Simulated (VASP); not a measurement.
# Be3N2 (P6_3/mmc) in VASP: single point with r2SCAN

Aim: the single point of Be3N2 with r2SCAN.

Program: VASP 6.6.1. These are calculated values, not measurements. Logs are shortened: lines on timing, memory, paths and dates and some standing lists are left out, and cuts for length are marked.

## 1. The cell of the first run

It takes space group P6_3/mmc (No. 194, hexagonal). Conventional cell: a = 2.837 Å, b = 2.837 Å, c = 9.709 Å, α = 90.00°, β = 90.00°, γ = 120.00°. Within 2.4 Å of Be (site symmetry 3m) lie 4 N at 1.67 to 1.81 Å and 6 Be at 2.23 to 2.34 Å. Within 2.2 Å of Be (site symmetry -6m2) lie 3 N at 1.64 Å. Within 2.5 Å of N (site symmetry -3m) lie 8 Be at 1.81 to 2.43 Å. N (site symmetry -6m2) has 5 Be at 1.64 to 1.67 Å within 2.2 Å.

## 2. Single point, r2SCAN

The input, POSCAR:

```
Be3N2
1.0
    2.8368987100     -0.0000000029      0.0000000000
   -1.4184493525      2.4568263523      0.0000000000
    0.0000000000      0.0000000000      9.7085514653
Be N
6 4
Direct
    0.3333333333      0.6666666667      0.0782470976
    0.6666666667      0.3333333333      0.5782470976
    0.6666666667      0.3333333333      0.9217529024
    0.3333333333      0.6666666667      0.4217529024
    0.0000000000      0.0000000000      0.2500000000
    0.0000000000      0.0000000000      0.7500000000
    0.0000000000      0.0000000000      0.0000000000
    0.0000000000      0.0000000000      0.5000000000
    0.3333333333      0.6666666667      0.2500000000
    0.6666666667      0.3333333333      0.7500000000
```

The input, INCAR.step1:

```
SYSTEM = Be3N2
PREC = Accurate
ENCUT = 660
ISMEAR = 0
SIGMA = 0.02
LREAL = .False.
LASPH = .True.
NELM = 120
NBANDS = 27
GGA = PE
ALGO = Normal
EDIFF = 1E-5
LWAVE = .True.
LCHARG = .False.
GGA_COMPAT = .False.
```

The input, INCAR.step2:

```
SYSTEM = Be3N2
PREC = Accurate
ENCUT = 660
EDIFF = 1E-6
ISMEAR = 0
SIGMA = 0.02
LREAL = .False.
LASPH = .True.
NELM = 120
ALGO = Normal
ISIF = 2
LWAVE = .False.
LCHARG = .True.
METAGGA = R2SCAN
LMIXTAU = .True.
LELF = .True.
LVHAR = .True.
NBANDS = 27
ISTART = 1
GGA_COMPAT = .False.
```

The input, KPOINTS:

```
Automatic mesh
0
Gamma
  9 9 4
  0 0 0
```

Potentials or basis: VASP PAW PBE potentials, release 64 (Be, N).

Command:

```console
cat potpaw_PBE.64/Be/POTCAR potpaw_PBE.64/N/POTCAR > POTCAR
cp INCAR.step1 INCAR
mpirun -np 1 vasp_std > vasp.out
cp INCAR.step2 INCAR
mpirun -np 1 vasp_std > vasp.out
```

OUTCAR:

```text
SYSTEM = Be3N2
   PREC = Accurate
   ENCUT = 660
   EDIFF = 1E-6
   ISMEAR = 0
   LREAL = .False.
   LASPH = .True.
   NELM = 120
   ISIF = 2
   METAGGA = R2SCAN
   ISTART = 1

 ion  position               nearest neighbor table
   1  0.333  0.667  0.078-   9 1.67   7 1.81   7 1.81   7 1.81   3 2.23   3 2.23   3 2.23   5 2.34
                             5 2.34   5 2.34
   2  0.667  0.333  0.578-  10 1.67   8 1.81   8 1.81   8 1.81   4 2.23   4 2.23   4 2.23   6 2.34
                             6 2.34   6 2.34
   3  0.667  0.333  0.922-  10 1.67   7 1.81   7 1.81   7 1.81   1 2.23   1 2.23   1 2.23   6 2.34
                             6 2.34   6 2.34
   4  0.333  0.667  0.422-   9 1.67   8 1.81   8 1.81   8 1.81   2 2.23   2 2.23   2 2.23   5 2.34
                             5 2.34   5 2.34
   5  0.000  0.000  0.250-   9 1.64   9 1.64   9 1.64   1 2.34   4 2.34   4 2.34   1 2.34   4 2.34
                             1 2.34
   6  0.000  0.000  0.750-  10 1.64  10 1.64  10 1.64   2 2.34   3 2.34   3 2.34   2 2.34   3 2.34
                             2 2.34
   7  0.000  0.000  0.000-   1 1.81   3 1.81   3 1.81   1 1.81   3 1.81   1 1.81
   8  0.000  0.000  0.500-   2 1.81   4 1.81   2 1.81   4 1.81   2 1.81   4 1.81
   9  0.333  0.667  0.250-   5 1.64   5 1.64   5 1.64   1 1.67   4 1.67
  10  0.667  0.333  0.750-   6 1.64   6 1.64   6 1.64   2 1.67   3 1.67

  LATTYP: Found a hexagonal cell.
 ALAT       =     2.8368987100
 C/A-ratio  =     3.4222411364

  Lattice vectors:

 A1 = (   2.8368987100,  -0.0000000029,   0.0000000000)
 A2 = (  -1.4184493525,   2.4568263523,   0.0000000000)
 A3 = (   0.0000000000,   0.0000000000,   9.7085514653)

Analysis of symmetry for initial positions (statically):
=====================================================================
 Subroutine PRICEL returns:
 Original cell was already a primitive cell.

 Routine SETGRP: Setting up the symmetry group for a
 hexagonal supercell.

 Subroutine GETGRP returns: Found 24 space group operations
 (whereof 12 operations were pure point group operations)
 out of a pool of 24 trial point group operations.

The static configuration has the point symmetry D_3d.
 The point group associated with its full space group is D_6h.

Analysis of symmetry for dynamics (positions and initial velocities):
=====================================================================
 Subroutine PRICEL returns:
 Original cell was already a primitive cell.

 Routine SETGRP: Setting up the symmetry group for a
 hexagonal supercell.

 Subroutine GETGRP returns: Found 24 space group operations
 (whereof 12 operations were pure point group operations)
 out of a pool of 24 trial point group operations.

The dynamic configuration has the point symmetry D_3d.
 The point group associated with its full space group is D_6h.

 Subroutine INISYM returns: Found 24 space group operations
 (whereof 12 operations are pure point group operations),
 and found     1 'primitive' translations

----------------------------------------------------------------------------------------

                                     Primitive cell

  volume of cell :      67.6663

  direct lattice vectors                    reciprocal lattice vectors
     2.836898710 -0.000000003  0.000000000     0.352497605  0.203514587  0.000000000
    -1.418449352  2.456826352  0.000000000     0.000000000  0.407029174  0.000000000
     0.000000000  0.000000000  9.708551465     0.000000000  0.000000000  0.103001978

  length of vectors
     2.836898710  2.836898710  9.708551465     0.407029174  0.407029174  0.103001978

  position of ions in fractional coordinates (direct lattice)
     0.333333333  0.666666667  0.078247098
     0.666666667  0.333333333  0.578247098
     0.666666667  0.333333333  0.921752902
     0.333333333  0.666666667  0.421752902
     0.000000000  0.000000000  0.250000000
     0.000000000  0.000000000  0.750000000
     0.000000000  0.000000000  0.000000000
     0.000000000  0.000000000  0.500000000
     0.333333333  0.666666667  0.250000000
     0.666666667  0.333333333  0.750000000

  ion indices of the primitive-cell ions
   primitive index   ion index
                 1           1
                 2           2
                 3           3
                 4           4
                 5           5
                 6           6
                 7           7
                 8           8
                 9           9
                10          10

----------------------------------------------------------------------------------------

 KPOINTS: Automatic mesh

Automatic generation of k-mesh.
 Grid dimensions read from file:
 generate k-points for:    9    9    4

 Generating k-lattice:

  Cartesian coordinates                     Fractional coordinates (reciprocal lattice)
     0.039166401  0.022612732  0.000000000     0.111111111  0.000000000  0.000000000
     0.000000000  0.045225464  0.000000000     0.000000000  0.111111111  0.000000000
     0.000000000  0.000000000  0.025750494     0.000000000  0.000000000  0.250000000

  Length of vectors
     0.045225464  0.045225464  0.025750494

  Shift w.r.t. Gamma in fractional coordinates (k-lattice)
     0.000000000  0.000000000  0.000000000

 Subroutine IBZKPT returns following result:
 ===========================================

 Found     36 irreducible k-points:

 Following reciprocal coordinates:
            Coordinates               Weight
  0.000000  0.000000  0.000000      1.000000
  0.111111 -0.000000  0.000000      6.000000
  0.222222  0.000000  0.000000      6.000000
  0.333333  0.000000  0.000000      6.000000
  0.444444  0.000000  0.000000      6.000000
  0.111111  0.111111  0.000000      6.000000
[... 16 lines left out ...]
  0.333333  0.222222  0.250000     24.000000
  0.333333  0.333333  0.250000      4.000000
 [... further k-points ...]
   k-points           NKPTS =     36   k-points in BZ     NKDIM =     36   number of bands    NBANDS=     27
   number of dos      NEDOS =    301   number of ions     NIONS =     10
   total plane-waves  NPLWV =  48384
   dimension x,y,z NGX =    24 NGY =   24 NGZ =   84
   dimension x,y,z NGXF=    48 NGYF=   48 NGZF=  168
   ions per type =               6   4
   NGX,Y,Z   is equivalent  to a cutoff of  14.06, 14.06, 14.38 a.u.
   NGXF,Y,Z  is equivalent  to a cutoff of  28.13, 28.13, 28.77 a.u.
 SYSTEM =  Be3N2
   PREC   = accura    normal or accurate (medium, high low for compatibility)
   ISTART =      1    job   : 0-new  1-cont  2-samecut
   ICHARG =      0    charge: 1-file 2-atom 10-const
   ISPIN  =      1    spin polarized calculation?
   LNONCOLLINEAR =      F non collinear calculations
   LSORBIT =      F    spin-orbit coupling
   LASPH  =      T    aspherical Exc in radial PAW
   ENCUT  =  660.0 eV  48.51 Ry    6.96 a.u.   5.94  5.94 20.34*2*pi/ulx,y,z
   NELM   =    120;   NELMIN=  2; NELMDL=  0     # of ELM steps
   EDIFF  = 0.1E-05   stopping-criterion for ELM
   LREAL  =      F    real-space projection
   EDIFFG = 0.1E-04   stopping-criterion for IOM
   NSW    =      0    number of steps for IOM
   IBRION =     -1    ionic relax: 0-MD 1-quasi-New 2-CG
   NFREE  =      0    steps in history (QN), initial steepest desc. (CG)
   ISIF   =      2    stress and relaxation
   ISYM   =      2    0-nonsym 1-usesym 2-fastsym
   POTIM  = 0.5000    time-step for ionic-motion
   TEBEG  =    0.0;   TEEND  =   0.0 temperature during run
   PSTRESS=    0.0 pullay stress
   NELECT =      32.0000    total number of electrons
   NUPDOWN=      -1.0000    fix difference up-down
   EMIN   =  10.00;   EMAX   =-10.00  energy-range for DOS
   EFERMI =   0.00;   METHOD = LEGACY
   ISMEAR =     0;   SIGMA  =   0.02  broadening in eV -4-tet -1-fermi 0-gaus
   EFERMI_NEDOS =   21; number of points for ismear=-14 and -15
   IALGO  =     38    algorithm
   IMIX   =      4    mixing-type and parameters
     AMIX     =   0.40;   BMIX     =  1.00
     AMIX_MAG =   1.60;   BMIX_MAG =  1.00
  volume/ion in A,a.u.               =       6.77        45.66
  Fermi-wavevector in a.u.,A,eV,Ry     =   1.275461  2.410272 22.133975  1.626801
  Thomas-Fermi vector in A             =   2.408172
   LORBIT       =      0    0 simple, 1 ext, 2 COOP (PROOUT), +10 PAW based schemes
   METAGGA = R2SCAN    functional components
   LHFCALC =     F    Hartree Fock is set to
   AEXX    =    0.0000 exact exchange contribution
   IVDW    =     0    specifies the selected vdW correction
   LEPSILON=     F    determine dielectric tensor
   LRPA    =     F    only Hartree local field effects (RPA)
 non-spin polarized calculation
 Gauss-broadening in eV      SIGMA  =   0.02
  energy-cutoff  :      660.00
  volume of cell :       67.67
 maximum number of plane-waves:      2646
 NGX is ok and might be reduce to    24
   NGX = 11   NGY = 11   NGZ = 41

 number of electron      31.9999999 magnetization

 Free energy of the ion-electron system (eV)
  ---------------------------------------------------
  ext. energy  EPLUGINS =         0.00000000
  ---------------------------------------------------
  free energy    TOTEN  =       -74.67017464 eV

  energy without entropy =      -74.67017464  energy(sigma->0) =      -74.67017464

 E-fermi :   5.9092     XC(G=0): -11.9046

 val. band max:        5.7757117627   @ k =   0.0000   0.0000   0.0000
 cond. band min:      10.0000440861   @ k =   0.4444   0.0000   0.0000
 fundamental gap:      4.2243323235
 Fermi energy:         5.9091958258

 k-point     1 :       0.0000    0.0000    0.0000
  band No.  band energies     occupation
      1     -11.5370      2.00000
      2     -10.9999      2.00000
      3     -10.2806      2.00000
      4      -9.3661      2.00000
      5      -1.9820      2.00000
      6       0.4101      2.00000
[... 19 lines left out ...]
     26      18.3052      0.00000
     27      18.5988      0.00000

 k-point     2 :       0.1111   -0.0000    0.0000
  band No.  band energies     occupation
      1     -11.3575      2.00000
      2     -10.8269      2.00000
      3     -10.1389      2.00000
      4      -9.2525      2.00000
      5      -1.7656      2.00000
      6       0.5861      2.00000
[... 652 lines left out ...]
 k-point    24 :       0.3333    0.3333    0.2500
  band No.  band energies     occupation
      1      -8.6818      2.00000
      2      -8.6642      2.00000
      3      -8.5048      2.00000
      4      -8.5048      2.00000
      5      -0.8742      2.00000
      6      -0.8742      2.00000
[... 19 lines left out ...]
     26      19.9564      0.00000
     27      19.9564      0.00000

 [... further k-points ...]
[... 5 lines left out ...]
  --------------------------------------------------------------------------------------
  -------------------------------------------------------------------------------------
  Total        0.3682926      0.3682926      0.7038461     -0.0000000      0.0000000     -0.0000000
  in kB        8.7202874      8.7202874     16.6653941     -0.0000000      0.0000000     -0.0000000
  external PRESSURE =      11.3686563 kB  Pullay stress =       0.0000000 kB

 VOLUME and BASIS-vectors are now :
 -----------------------------------------------------------------------------
  energy-cutoff  :      660.00
  volume of cell :       67.67
      direct lattice vectors                 reciprocal lattice vectors
     2.836898710 -0.000000003  0.000000000     0.352497605  0.203514587  0.000000000
    -1.418449352  2.456826352  0.000000000     0.000000000  0.407029174  0.000000000
     0.000000000  0.000000000  9.708551465     0.000000000  0.000000000  0.103001978

 POSITION                                       TOTAL-FORCE (eV/Angst)
 -----------------------------------------------------------------------------------
      0.00000      1.63788      0.75967        -0.000000      0.000000      0.028214
      1.41845      0.81894      5.61394        -0.000000     -0.000000      0.028214
      1.41845      0.81894      8.94889        -0.000000     -0.000000     -0.028214
      0.00000      1.63788      4.09461        -0.000000      0.000000     -0.028214
      0.00000      0.00000      2.42714        -0.000000      0.000000      0.000000
      0.00000      0.00000      7.28141         0.000000     -0.000000     -0.000000
      0.00000      0.00000      0.00000        -0.000000     -0.000000      0.000000
      0.00000      0.00000      4.85428        -0.000000     -0.000000      0.000000
      0.00000      1.63788      2.42714         0.000000      0.000000     -0.000000
      1.41845      0.81894      7.28141         0.000000     -0.000000      0.000000
 -----------------------------------------------------------------------------------
    total drift:                               -0.000000      0.000000     -0.000000

  FREE ENERGIE OF THE ION-ELECTRON SYSTEM (eV)
  ---------------------------------------------------
  free  energy   TOTEN  =       -74.6701746386 eV

  energy  without entropy=      -74.6701746386  energy(sigma->0) =      -74.67017464
```

Wall time 7.4 min (1 thread of Intel Xeon 8481C, shared host); peak memory 0.26 GiB.

Results:

- Free energy: -74.6702 eV
- Pressure: 1.1 GPa
- Largest force: 0.028 eV/Å
- Band gap on the k mesh: 4.22 eV (least direct gap 5.56 eV)

Forces on the atoms (eV/Å):
```
Be   0.000  0.000  0.028
Be   0.000  0.000  0.028
Be   0.000  0.000 -0.028
Be   0.000  0.000 -0.028
Be   0.000  0.000  0.000
Be   0.000  0.000  0.000
N    0.000  0.000  0.000
N    0.000  0.000  0.000
N    0.000  0.000  0.000
N    0.000  0.000  0.000
```

Caveat: the PAW data sets were made with another functional, which shifts forces and pressure a little. A k mesh can miss the band edges.
